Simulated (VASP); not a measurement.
# Zn23HNO23 (a cell with a defect): relaxation of the atoms with PBE

The system is Zn23HNO23 (a cell with a defect).

```
Zn O N H
1.0
     3.28650   -5.69239    5.30039
     3.28650    5.69239    5.30039
    -6.57300    0.00000    5.30039
Zn O N H
23 23 1 1
Direct
  0.83328 0.66661 0.99994
  0.16661 0.49994 0.83328
  0.66661 0.49994 0.33328
  0.99994 0.33328 0.16661
  0.33328 0.66661 0.49994
  0.66661 0.99994 0.83328
  0.99994 0.83328 0.66661
  0.33328 0.16661 0.99994
  0.49994 0.83328 0.16661
  0.83328 0.16661 0.49994
  0.16661 0.99994 0.33328
  0.83328 0.49994 0.66661
  0.16661 0.83328 0.99994
  0.49994 0.66661 0.83328
  0.99994 0.66661 0.33328
  0.33328 0.49994 0.16661
  0.66661 0.83328 0.49994
  0.99994 0.16661 0.83328
  0.33328 0.99994 0.66661
  0.66661 0.33328 0.99994
  0.83328 0.99994 0.16661
  0.16661 0.33328 0.49994
  0.49994 0.16661 0.33328
  0.62639 0.29306 0.45973
  0.95973 0.62639 0.79306
  0.79306 0.45973 0.12639
  0.12639 0.29306 0.95973
  0.45973 0.62639 0.29306
  0.79306 0.95973 0.62639
  0.12639 0.79306 0.45973
  0.45973 0.12639 0.79306
  0.62639 0.79306 0.95973
  0.95973 0.12639 0.29306
  0.29306 0.95973 0.12639
  0.62639 0.45973 0.79306
  0.95973 0.79306 0.12639
  0.29306 0.62639 0.95973
  0.79306 0.62639 0.45973
  0.12639 0.45973 0.29306
  0.45973 0.79306 0.62639
  0.79306 0.12639 0.95973
  0.12639 0.95973 0.79306
  0.45973 0.29306 0.12639
  0.62639 0.95973 0.29306
  0.95973 0.29306 0.62639
  0.29306 0.12639 0.45973
  0.29306 0.45973 0.62639
  0.47351 0.22089 0.72021
```

- Program: VASP 6.6.1
- Task: relaxation of the atoms
- Functional: PBE
- Potentials or basis: VASP PAW PBE potentials, release 64 (Zn, O, N, H)
- Cutoff: 450 eV
- k mesh: 2 × 2 × 2
- Occupations: gaussian, width 0.01 eV
- Spin: collinear spin, ferromagnetic start
- Monkhorst-Pack mesh: yes

| Quantity | Value |
| --- | --- |
| Energy gained by relaxing | 13.7 meV/atom |
| Ionic steps | 31 |
| Largest force after relaxing | 0.020 eV/Å |
| Net moment | 1.00 μB per cell |
| Site moments | Zn +0.00, +0.02, -0.00; O +0.01, +0.03, +0.00, -0.00, +0.02; N +0.54; H +0.00 μB |
| Valence electrons inside the program's atomic spheres | Zn 10.79, 10.87, 10.81, 10.82, 10.86, 10.80, 10.83; O 5.00, 5.01, 5.11; N 3.59; H 0.70 |

Forces in eV/Å, atoms in the order of the input:
```
Zn  -0.006 -0.008 -0.012
Zn  -0.010  0.001  0.001
Zn  -0.004  0.003  0.001
Zn   0.010 -0.003  0.007
Zn   0.000  0.000 -0.001
Zn   0.000 -0.002 -0.009
Zn   0.003  0.004 -0.002
Zn   0.016  0.001  0.003
Zn  -0.008  0.001 -0.006
Zn   0.009 -0.002 -0.001
Zn  -0.008  0.008  0.005
Zn   0.001  0.007  0.007
Zn   0.004 -0.001  0.000
Zn   0.004 -0.003  0.004
Zn  -0.001 -0.008 -0.006
Zn  -0.014 -0.002 -0.002
Zn  -0.002 -0.006 -0.006
Zn   0.005 -0.003  0.005
Zn   0.008  0.000  0.015
Zn  -0.005  0.001  0.002
Zn  -0.007  0.002 -0.004
Zn   0.005  0.005  0.000
Zn   0.000  0.005  0.001
O   -0.009 -0.004  0.004
O    0.003 -0.002 -0.001
O   -0.006 -0.003  0.001
O   -0.001 -0.001 -0.004
O   -0.006  0.001 -0.002
O    0.004  0.003 -0.003
O    0.003 -0.005 -0.002
O    0.010  0.006  0.010
O   -0.016  0.000  0.003
O   -0.002 -0.001 -0.003
O   -0.014  0.002  0.008
O   -0.006 -0.003 -0.003
O    0.003  0.000 -0.001
O   -0.001  0.000 -0.005
O   -0.003 -0.003 -0.009
O    0.002  0.004  0.005
O    0.002  0.005 -0.002
O    0.000 -0.006 -0.002
O    0.001 -0.011 -0.002
O   -0.001  0.004  0.003
O    0.001  0.001 -0.008
O    0.009  0.008  0.001
O   -0.002  0.006  0.003
N    0.020 -0.005  0.002
H    0.009  0.004  0.005
```

Step by step:
```tsv
step	energy change (eV)	largest force (eV/Å)	pressure (GPa)
1	0.0000	1.2619	0.85
2	-0.4446	2.3993	0.91
3	-0.4458	2.2852	0.90
4	-0.2630	5.9769	1.88
5	-0.5572	0.3592	1.22
6	-0.5964	0.2705	1.25
7	-0.6114	0.1949	1.28
8	-0.6286	0.4725	1.27
9	-0.6302	0.6768	1.27
10	-0.6385	0.3528	1.31
11	-0.6416	0.1132	1.35
12	-0.6440	0.0976	1.36
13	-0.6490	0.1109	1.36
14	-0.6493	0.1948	1.39
15	-0.6507	0.1226	1.38
16	-0.6527	0.1587	1.36
17	-0.6529	0.2394	1.36
18	-0.6544	0.1459	1.36
19	-0.6555	0.0526	1.37
20	-0.6555	0.0672	1.37
21	-0.6561	0.0480	1.38
22	-0.6571	0.0370	1.37
23	-0.6565	0.1201	1.37
24	-0.6573	0.0528	1.37
25	-0.6580	0.0648	1.37
26	-0.6582	0.1506	1.37
27	-0.6586	0.0790	1.37
28	-0.6588	0.0396	1.37
29	-0.6588	0.0505	1.36
30	-0.6590	0.0421	1.36
31	-0.6593	0.0205	1.36
```

Final structure:
```
Zn O N H
1.0
     3.28650   -5.69239    5.30039
     3.28650    5.69239    5.30039
    -6.57300    0.00000    5.30039
Zn O N H
23 23 1 1
Direct
  0.82870 0.66459 0.99906
  0.17030 0.49941 0.83464
  0.66402 0.49493 0.34275
  0.99513 0.33335 0.16982
  0.33877 0.66063 0.50265
  0.67547 0.99726 0.83116
  0.00274 0.82840 0.66398
  0.32811 0.17256 0.00492
  0.50029 0.83457 0.16382
  0.82883 0.16943 0.49873
  0.16570 0.99821 0.32774
  0.82876 0.49477 0.66958
  0.16381 0.83241 0.99843
  0.49916 0.65960 0.82986
  0.00191 0.66335 0.33340
  0.33456 0.50117 0.17054
  0.66917 0.83254 0.49824
  0.99870 0.16933 0.83111
  0.32825 0.99721 0.65828
  0.66542 0.33709 0.99970
  0.83195 0.99931 0.16662
  0.17421 0.33113 0.50317
  0.50296 0.16952 0.33714
  0.62933 0.28906 0.45486
  0.95980 0.62708 0.79559
  0.79147 0.46171 0.13095
  0.12211 0.29241 0.96310
  0.46286 0.63019 0.29145
  0.79676 0.95821 0.62476
  0.12930 0.79378 0.45631
  0.45979 0.12687 0.79105
  0.62436 0.79726 0.95659
  0.95966 0.12368 0.29152
  0.29357 0.96121 0.11998
  0.63261 0.46474 0.80214
  0.95824 0.79216 0.12632
  0.29315 0.62829 0.96498
  0.79574 0.62631 0.46130
  0.12630 0.45666 0.29145
  0.46268 0.79754 0.62635
  0.79239 0.12708 0.95996
  0.12638 0.96101 0.79162
  0.45853 0.29288 0.12676
  0.62556 0.95867 0.29220
  0.95963 0.29011 0.62383
  0.29176 0.12268 0.45395
  0.27143 0.47198 0.62473
  0.48530 0.22734 0.72861
```

Levels at points of the mesh, in eV from the valence-band top:
Spin up:
```
           k point  band 208  band 209  band 210  band 211  band 212  band 213  band 214  band 215
(0.25, 0.25, 0.25)     -0.39     -0.32     -0.21     -0.11      1.80      3.58      3.66      3.75
```
Spin down:
```tsv
k point	band 208	band 209	band 210	band 211	band 212	band 213
(0.25, 0.25, 0.25)	-0.34	-0.13	0.00	1.25	1.84	3.60
```

Wall time 56 min on 8 MPI ranks on Intel(R) Xeon(R) Platinum 8488C (Sapphire Rapids) (shared host), peak memory 0.55 GiB a rank.

Caveat: the cell is charged against a uniform background, so pressure and absolute levels hang on convention; the cutoff is under 1.25 times the usual one of these potentials, so pressure, stress and relaxed cells hold a basis-set (Pulay) error.
